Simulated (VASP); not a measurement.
# Sc3Nb (I4/mmm) in VASP: further runs

Runs on Sc3Nb. Level: PBEsol. Tasks: single point.

Everything below comes from runs of VASP 6.6.1. Logs are shortened: lines on timing, memory, paths and dates and some standing lists are left out, and cuts for length are marked.

## 1. The cell of the first run

It takes space group I4/mmm (No. 139, tetragonal). Conventional cell: a = 4.459 Å, b = 4.459 Å, c = 8.910 Å, α = 90.00°, β = 90.00°, γ = 90.00°. Sc (site symmetry -4m2) has 8 Sc at 3.15 Å and 4 Nb at 3.15 Å within 4.1 Å. Sc (site symmetry 4/mmm) has 8 Sc at 3.15 Å and 4 Nb at 3.15 Å within 4.1 Å. Nb (site symmetry 4/mmm) has 12 Sc at 3.15 Å within 4.1 Å.

## 2. Single point, PBEsol

Input file INCAR:

```
PREC = Accurate ; ENCUT = 520
EDIFF = 1E-6 ; ISMEAR = -1
SIGMA = 0.3 ; LREAL = F
LASPH = T ; NELM = 80
ALGO = Normal ; ISIF = 2
LWAVE = F ; LCHARG = F
GGA = PS ; NBANDS = 31
```

Input file KPOINTS:

```
Automatic mesh
0
Gamma
  7 7 7
```

Input file POSCAR:

```
Sc3Nb
1.0
   -2.2295380000      2.2295380000      4.4550530000
    2.2295380000     -2.2295380000      4.4550530000
    2.2295380000      2.2295380000     -4.4550530000
Sc Nb
3 1
Direct
    0.7500000000      0.2500000000      0.5000000000
    0.2500000000      0.7500000000      0.5000000000
    0.5000000000      0.5000000000      0.0000000000
    0.0000000000      0.0000000000      0.0000000000
```

Potentials or basis: VASP PAW PBE potentials, release 64 (Sc_sv, Nb_sv).

Run with:

```
> cat potpaw_PBE.64/Sc_sv/POTCAR potpaw_PBE.64/Nb_sv/POTCAR > POTCAR
> mpirun -np 1 vasp_std > vasp.out
```

OUTCAR:

```text
PREC = Accurate
   ENCUT = 520
   EDIFF = 1E-6
   ISMEAR = -1
   LREAL = F
   LASPH = T
   NELM = 80
   ISIF = 2
   GGA = PS

 ion  position               nearest neighbor table
   1  0.750  0.250  0.500-   3 3.15   4 3.15   3 3.15   4 3.15   3 3.15   4 3.15   3 3.15   4 3.15
                             2 3.15   2 3.15   2 3.15   2 3.15
   2  0.250  0.750  0.500-   4 3.15   3 3.15   3 3.15   4 3.15   3 3.15   4 3.15   4 3.15   3 3.15
                             1 3.15   1 3.15   1 3.15   1 3.15
   3  0.500  0.500  0.000-   2 3.15   1 3.15   1 3.15   2 3.15   1 3.15   2 3.15   2 3.15   1 3.15
                             4 3.15   4 3.15   4 3.15   4 3.15
   4  0.000  0.000  0.000-   1 3.15   2 3.15   1 3.15   2 3.15   1 3.15   2 3.15   1 3.15   2 3.15
                             3 3.15   3 3.15   3 3.15   3 3.15

  LATTYP: Found a body centered tetragonal cell.
 ALAT       =     4.4590760000
 C/A-ratio  =     1.9981955903

  Lattice vectors:

 A1 = (  -2.2295380000,   2.2295380000,   4.4550530000)
 A2 = (   2.2295380000,  -2.2295380000,   4.4550530000)
 A3 = (   2.2295380000,   2.2295380000,  -4.4550530000)

Analysis of symmetry for initial positions (statically):
=====================================================================
 Subroutine PRICEL returns:
 Original cell was already a primitive cell.

 Routine SETGRP: Setting up the symmetry group for a
 body centered tetragonal supercell.

 Subroutine GETGRP returns: Found 16 space group operations
 (whereof 16 operations were pure point group operations)
 out of a pool of 16 trial point group operations.

The static configuration has the point symmetry D_4h.

Analysis of symmetry for dynamics (positions and initial velocities):
=====================================================================
 Subroutine PRICEL returns:
 Original cell was already a primitive cell.

 Routine SETGRP: Setting up the symmetry group for a
 body centered tetragonal supercell.

 Subroutine GETGRP returns: Found 16 space group operations
 (whereof 16 operations were pure point group operations)
 out of a pool of 16 trial point group operations.

The dynamic configuration has the point symmetry D_4h.

 Subroutine INISYM returns: Found 16 space group operations
 (whereof 16 operations are pure point group operations),
 and found     1 'primitive' translations

----------------------------------------------------------------------------------------

                                     Primitive cell

  volume of cell :      88.5814

  direct lattice vectors                    reciprocal lattice vectors
    -2.229538000  2.229538000  4.455053000     0.000000000  0.224261708  0.112232110
     2.229538000 -2.229538000  4.455053000     0.224261708  0.000000000  0.112232110
     2.229538000  2.229538000 -4.455053000     0.224261708  0.224261708  0.000000000

  length of vectors
     5.457946191  5.457946191  5.457946191     0.250777512  0.250777512  0.317153949

  position of ions in fractional coordinates (direct lattice)
     0.750000000  0.250000000  0.500000000
     0.250000000  0.750000000  0.500000000
     0.500000000  0.500000000  0.000000000
     0.000000000  0.000000000  0.000000000

  ion indices of the primitive-cell ions
   primitive index   ion index
                 1           1
                 2           2
                 3           3
                 4           4

----------------------------------------------------------------------------------------

 KPOINTS: Automatic mesh

Automatic generation of k-mesh.
 Grid dimensions read from file:
 generate k-points for:    7    7    7

 Generating k-lattice:

  Cartesian coordinates                     Fractional coordinates (reciprocal lattice)
     0.000000000  0.032037387  0.016033159     0.142857143  0.000000000  0.000000000
     0.032037387  0.000000000  0.016033159     0.000000000  0.142857143  0.000000000
     0.032037387  0.032037387  0.000000000     0.000000000  0.000000000  0.142857143

  Length of vectors
     0.035825359  0.035825359  0.045307707

  Shift w.r.t. Gamma in fractional coordinates (k-lattice)
     0.000000000  0.000000000  0.000000000

 Subroutine IBZKPT returns following result:
 ===========================================

 Found     40 irreducible k-points:

 Following reciprocal coordinates:
            Coordinates               Weight
  0.000000  0.000000  0.000000      1.000000
  0.142857 -0.000000  0.000000      8.000000
  0.285714 -0.000000  0.000000      8.000000
  0.428571 -0.000000  0.000000      8.000000
  0.142857  0.142857  0.000000      8.000000
  0.285714  0.142857  0.000000     16.000000
[... 16 lines left out ...]
 -0.142857  0.285714  0.142857      8.000000
 -0.428571  0.428571  0.142857      8.000000
 [... further k-points ...]
   k-points           NKPTS =     40   k-points in BZ     NKDIM =     40   number of bands    NBANDS=     31
   number of dos      NEDOS =    301   number of ions     NIONS =      4
   total plane-waves  NPLWV =  74088
   dimension x,y,z NGX =    42 NGY =   42 NGZ =   42
   dimension x,y,z NGXF=    84 NGYF=   84 NGZF=   84
   ions per type =               3   1
   NGX,Y,Z   is equivalent  to a cutoff of  12.79, 12.79, 12.79 a.u.
   NGXF,Y,Z  is equivalent  to a cutoff of  25.59, 25.59, 25.59 a.u.
 SYSTEM =  unknown system
   PREC   = accura    normal or accurate (medium, high low for compatibility)
   ISTART =      0    job   : 0-new  1-cont  2-samecut
   ICHARG =      2    charge: 1-file 2-atom 10-const
   ISPIN  =      1    spin polarized calculation?
   LNONCOLLINEAR =      F non collinear calculations
   LSORBIT =      F    spin-orbit coupling
   LASPH  =      T    aspherical Exc in radial PAW
   ENCUT  =  520.0 eV  38.22 Ry    6.18 a.u.  10.15 10.15 10.15*2*pi/ulx,y,z
   NELM   =     80;   NELMIN=  2; NELMDL= -5     # of ELM steps
   EDIFF  = 0.1E-05   stopping-criterion for ELM
   LREAL  =      F    real-space projection
   EDIFFG = 0.1E-04   stopping-criterion for IOM
   NSW    =      0    number of steps for IOM
   IBRION =     -1    ionic relax: 0-MD 1-quasi-New 2-CG
   NFREE  =      0    steps in history (QN), initial steepest desc. (CG)
   ISIF   =      2    stress and relaxation
   ISYM   =      2    0-nonsym 1-usesym 2-fastsym
   POTIM  = 0.5000    time-step for ionic-motion
   TEBEG  =    0.0;   TEEND  =   0.0 temperature during run
   PSTRESS=    0.0 pullay stress
   NELECT =      46.0000    total number of electrons
   NUPDOWN=      -1.0000    fix difference up-down
   EMIN   =  10.00;   EMAX   =-10.00  energy-range for DOS
   EFERMI =   0.00;   METHOD = LEGACY
   ISMEAR =    -1;   SIGMA  =   0.30  broadening in eV -4-tet -1-fermi 0-gaus
   EFERMI_NEDOS =   21; number of points for ismear=-14 and -15
   IALGO  =     38    algorithm
   IMIX   =      4    mixing-type and parameters
     AMIX     =   0.40;   BMIX     =  1.00
     AMIX_MAG =   1.60;   BMIX_MAG =  1.00
  volume/ion in A,a.u.               =      22.15       149.44
  Fermi-wavevector in a.u.,A,eV,Ry     =   1.315871  2.486635 23.558703  1.731516
  Thomas-Fermi vector in A             =   2.446023
   LORBIT       =      0    0 simple, 1 ext, 2 COOP (PROOUT), +10 PAW based schemes
   GGA     = PS    functional components
   LHFCALC =     F    Hartree Fock is set to
   AEXX    =    0.0000 exact exchange contribution
   IVDW    =     0    specifies the selected vdW correction
   LEPSILON=     F    determine dielectric tensor
   LRPA    =     F    only Hartree local field effects (RPA)
 non-spin polarized calculation
  energy-cutoff  :      520.00
  volume of cell :       88.58
 maximum number of plane-waves:      2405
 NGX is ok and might be reduce to    42
   NGX = 21   NGY = 21   NGZ = 21

 number of electron      45.9999997 magnetization

 Free energy of the ion-electron system (eV)
  ---------------------------------------------------
  ext. energy  EPLUGINS =         0.00000000
  ---------------------------------------------------
  free energy    TOTEN  =       -31.01383131 eV

  energy without entropy =      -29.36534790  energy(sigma->0) =      -30.18958960

 E-fermi :   5.3369     XC(G=0): -10.7208

 val. band max:        5.3091721431   @ k =  -0.4286   0.2857  -0.0000
 cond. band min:       5.3552731461   @ k =  -0.4286   0.4286   0.1429
 fundamental gap:      0.0461010030
 Fermi energy:         5.3368509021

 k-point     1 :       0.0000    0.0000    0.0000
  band No.  band energies     occupation
      1     -49.1203      2.00000
      2     -43.6132      2.00000
      3     -43.5245      2.00000
      4     -43.5049      2.00000
      5     -25.2115      2.00000
      6     -25.2115      2.00000
[... 23 lines left out ...]
     30       7.8350      0.00048
     31       8.1275      0.00018

 k-point     2 :       0.1429   -0.0000    0.0000
  band No.  band energies     occupation
      1     -49.1202      2.00000
      2     -43.6086      2.00000
      3     -43.5261      2.00000
      4     -43.5079      2.00000
      5     -25.2126      2.00000
      6     -25.2107      2.00000
[... 23 lines left out ...]
     30       7.7365      0.00067
     31       8.2325      0.00013

 k-point     3 :       0.2857   -0.0000    0.0000
  band No.  band energies     occupation
      1     -49.1199      2.00000
      2     -43.5965      2.00000
      3     -43.5301      2.00000
      4     -43.5162      2.00000
      5     -25.2149      2.00000
      6     -25.2087      2.00000
[... 23 lines left out ...]
     30       7.6301      0.00096
     31       8.1165      0.00019

 k-point     4 :       0.4286   -0.0000    0.0000
  band No.  band energies     occupation
      1     -49.1198      2.00000
      2     -43.5838      2.00000
      3     -43.5350      2.00000
      4     -43.5241      2.00000
      5     -25.2167      2.00000
      6     -25.2070      2.00000
[... 23 lines left out ...]
     30       7.6484      0.00090
     31       8.1044      0.00020

 k-point     5 :       0.1429    0.1429    0.0000
  band No.  band energies     occupation
      1     -49.1200      2.00000
      2     -43.6023      2.00000
      3     -43.5297      2.00000
      4     -43.5108      2.00000
      5     -25.2154      2.00000
      6     -25.2096      2.00000
[... 23 lines left out ...]
     30       7.8684      0.00043
     31       8.2641      0.00012
[... 542 lines left out ...]
     30       6.8636      0.01225
     31       7.3322      0.00258

 k-point    22 :      -0.2857    0.2857    0.1429
  band No.  band energies     occupation
      1     -49.1197      2.00000
      2     -43.5851      2.00000
      3     -43.5298      2.00000
      4     -43.5277      2.00000
      5     -25.2192      2.00000
      6     -25.2089      2.00000
[... 23 lines left out ...]
     30       7.5599      0.00121
     31       7.6719      0.00083

 k-point    23 :      -0.1429    0.2857    0.1429
  band No.  band energies     occupation
      1     -49.1198      2.00000
      2     -43.5869      2.00000
      3     -43.5302      2.00000
      4     -43.5257      2.00000
      5     -25.2162      2.00000
      6     -25.2068      2.00000
[... 23 lines left out ...]
     30       7.6049      0.00104
     31       7.7947      0.00055

 k-point    24 :      -0.4286    0.4286    0.1429
  band No.  band energies     occupation
      1     -49.1195      2.00000
      2     -43.5722      2.00000
      3     -43.5404      2.00000
      4     -43.5299      2.00000
      5     -25.2232      2.00000
      6     -25.2175      2.00000
[... 23 lines left out ...]
     30       7.0326      0.00699
     31       7.9537      0.00033

 [... further k-points ...]

------------------------ aborting loop because EDIFF is reached ----------------------------------------

  FORCE on cell =-STRESS in cart. coord.  units (eV):
  Direction    XX          YY          ZZ          XY          YZ          ZX
  --------------------------------------------------------------------------------------
  -------------------------------------------------------------------------------------
  Total       -0.9200811     -0.9200811     -1.1023260      0.0000000     -0.0000000     -0.0000000
  in kB      -16.6415613    -16.6415613    -19.9378358      0.0000000     -0.0000000     -0.0000000
  external PRESSURE =     -17.7403195 kB  Pullay stress =       0.0000000 kB

 VOLUME and BASIS-vectors are now :
 -----------------------------------------------------------------------------
  energy-cutoff  :      520.00
  volume of cell :       88.58
      direct lattice vectors                 reciprocal lattice vectors
    -2.229538000  2.229538000  4.455053000     0.000000000  0.224261708  0.112232110
     2.229538000 -2.229538000  4.455053000     0.224261708  0.000000000  0.112232110
     2.229538000  2.229538000 -4.455053000     0.224261708  0.224261708  0.000000000

 POSITION                                       TOTAL-FORCE (eV/Angst)
 -----------------------------------------------------------------------------------
      0.00000      2.22954      2.22753         0.000000     -0.000000     -0.000000
      2.22954      0.00000      2.22753        -0.000000      0.000000      0.000000
      0.00000      0.00000      4.45505         0.000000      0.000000      0.000000
      0.00000      0.00000      0.00000         0.000000      0.000000      0.000000
 -----------------------------------------------------------------------------------
    total drift:                               -0.000000     -0.000000      0.000000

  FREE ENERGIE OF THE ION-ELECTRON SYSTEM (eV)
  ---------------------------------------------------
  free  energy   TOTEN  =       -31.0138313050 eV

  energy  without entropy=      -29.3653479042  energy(sigma->0) =      -30.18958960
```

Wall time 2.2 min (1 thread of Intel Xeon Platinum 8488C (Sapphire Rapids), shared host); peak memory 0.3 GiB.

Results:

| Property | Result |
| --- | --- |
| Free energy | -31.0138 eV |
| Pressure | -1.8 GPa |
| Band gap on the k mesh | zero (bands 23 and 24 overlap by 0.61 eV) |

Caveat: so wide a smearing shifts energies and pressures; the PAW data sets were made with another functional, which shifts forces and pressure a little.

## 3. Single point, PBEsol

Input file INCAR:

```
  ALGO = Normal
  EDIFF = 1E-6
  ENCUT = 520
  GGA = PS
  ISIF = 2
  ISMEAR = -1
  LASPH = True
  LCHARG = False
  LREAL = False
  LWAVE = False
  NBANDS = 31
  NELM = 60
  PREC = Accurate
  SIGMA = 0.2
```

Input file KPOINTS:

```
k-points
0
Gamma
  7 7 7
```

POSCAR is that of step 2.

Potentials or basis: VASP PAW PBE potentials, release 64 (Sc_sv, Nb_sv).

Run with:

```
> cat potpaw_PBE.64/Sc_sv/POTCAR potpaw_PBE.64/Nb_sv/POTCAR > POTCAR
> mpirun -np 1 vasp_std > vasp.out
```

Run time: 2 min. Hardware: 1 thread of Intel Xeon Platinum 8488C (Sapphire Rapids), shared host; peak memory 0.29 GiB.

The run converged. Its results:

| Property | Result |
| --- | --- |
| Free energy | -30.5639 eV |
| Pressure | -2.7 GPa |
| Band gap on the k mesh | zero (bands 23 and 24 overlap by 0.63 eV) |

Stress tensor (GPa, compression positive):
```
-2.64  0.00  0.00
 0.00 -2.64  0.00
 0.00  0.00 -2.90
```

Levels at points of the mesh, in eV from the Fermi level:
| k point | band 21 | band 22 | band 23 | band 24 | band 25 | band 26 |
| --- | --- | --- | --- | --- | --- | --- |
| (0.00, 0.00, 0.00) | -0.78 | -0.46 | -0.46 | 0.32 | 0.32 | 1.41 |

Caveat: the PAW data sets were made with another functional, which shifts forces and pressure a little.

## 4. Single point, PBEsol

Input file INCAR:

```
PREC = Accurate
ENCUT = 520
EDIFF = 1E-7
ISMEAR = -1
SIGMA = 0.1
LREAL = False
LASPH = True
NELM = 60
ALGO = Normal
ISIF = 2
LWAVE = False
LCHARG = False
GGA = PS
NBANDS = 31
```

Input file KPOINTS:

```
Automatic mesh
0
Gamma
  7 7 7
```

POSCAR is that of step 3.

Run with:

```
> cat potpaw_PBE.64/Sc_sv/POTCAR potpaw_PBE.64/Nb_sv/POTCAR > POTCAR
> mpirun -np 1 vasp_std > vasp.out
```

Run time: 2.1 min. Hardware: 1 thread of Intel Xeon Platinum 8488C (Sapphire Rapids), shared host; peak memory 0.3 GiB.

The run converged. Its results:

* Free energy: -30.3181 eV
* Pressure: -3.3 GPa
* Band gap on the k mesh: zero (bands 23 and 24 overlap by 0.62 eV)

Stress tensor (GPa, compression positive):
```
-3.22  0.00  0.00
 0.00 -3.22  0.00
 0.00  0.00 -3.35
```

Levels at points of the mesh, in eV from the Fermi level:
```csv
k point,band 21,band 22,band 23,band 24,band 25,band 26
"(0.00, 0.00, 0.00)",-0.82,-0.46,-0.46,0.29,0.29,1.38
```

Caveat: the cell stands under tension; the PAW data sets were made with another functional, which shifts forces and pressure a little.

## 5. Single point, PBEsol

Input file INCAR:

```
SYSTEM = Sc3Nb
  PREC = Accurate
  ENCUT = 520
  EDIFF = 1E-7
  ISMEAR = -1
  SIGMA = 0.05
  LREAL = .FALSE.
  LASPH = .TRUE.
  NELM = 80
  ALGO = Normal
  ISIF = 2
  LWAVE = .FALSE.
  LCHARG = .FALSE.
  GGA = PS
  NBANDS = 31
```

Input file KPOINTS:

```
Automatic mesh
0
G
  7 7 7
  0 0 0
```

POSCAR is that of step 4.

Run with:

```
> cat potpaw_PBE.64/Sc_sv/POTCAR potpaw_PBE.64/Nb_sv/POTCAR > POTCAR
> mpirun -np 1 vasp_std > vasp.out
```

It took 2.4 min on 1 thread of Intel Xeon Platinum 8488C (Sapphire Rapids), shared host; peak memory 0.29 GiB.

It converged, with:

```
Free energy            : -30.2669 eV
Pressure               : -3.4 GPa
Band gap on the k mesh : zero (bands 23 and 24 overlap by 0.62 eV)
```

Levels at points of the mesh, in eV from the Fermi level:
| k point | band 19 | band 20 | band 21 | band 22 | band 23 | band 24 | band 25 | band 26 | band 27 | band 28 |
| --- | --- | --- | --- | --- | --- | --- | --- | --- | --- | --- |
| (0.00, 0.00, 0.00) | -1.48 | -1.35 | -0.85 | -0.48 | -0.48 | 0.26 | 0.26 | 1.35 | 1.39 | 1.39 |

Caveat: the cell stands under tension; the PAW data sets were made with another functional, which shifts forces and pressure a little.

## 6. Summary

```tsv
smearing	gap on the mesh (eV)	pressure (GPa)
fermi-dirac 0.3 eV	none	-1.8
fermi-dirac 0.2 eV	none	-2.7
fermi-dirac 0.1 eV	none	-3.3
fermi-dirac 0.05 eV	none	-3.4
```

Alike in all rows: task single point; level PBEsol; potentials or basis VASP PAW PBE potentials, release 64 (Sc_sv, Nb_sv); no spin polarisation; cell as given; k mesh 7 × 7 × 7; cutoff (eV) 520.

Caveats: the PAW data sets were made with another functional, which shifts forces and pressure a little; the cell stands under tension (at least some runs); so wide a smearing shifts energies and pressures (at least some runs).

Absolute energies hang on the potentials; compare differences alone.

The gap in the log of VASP goes by the Fermi energy; the results here count the filled bands.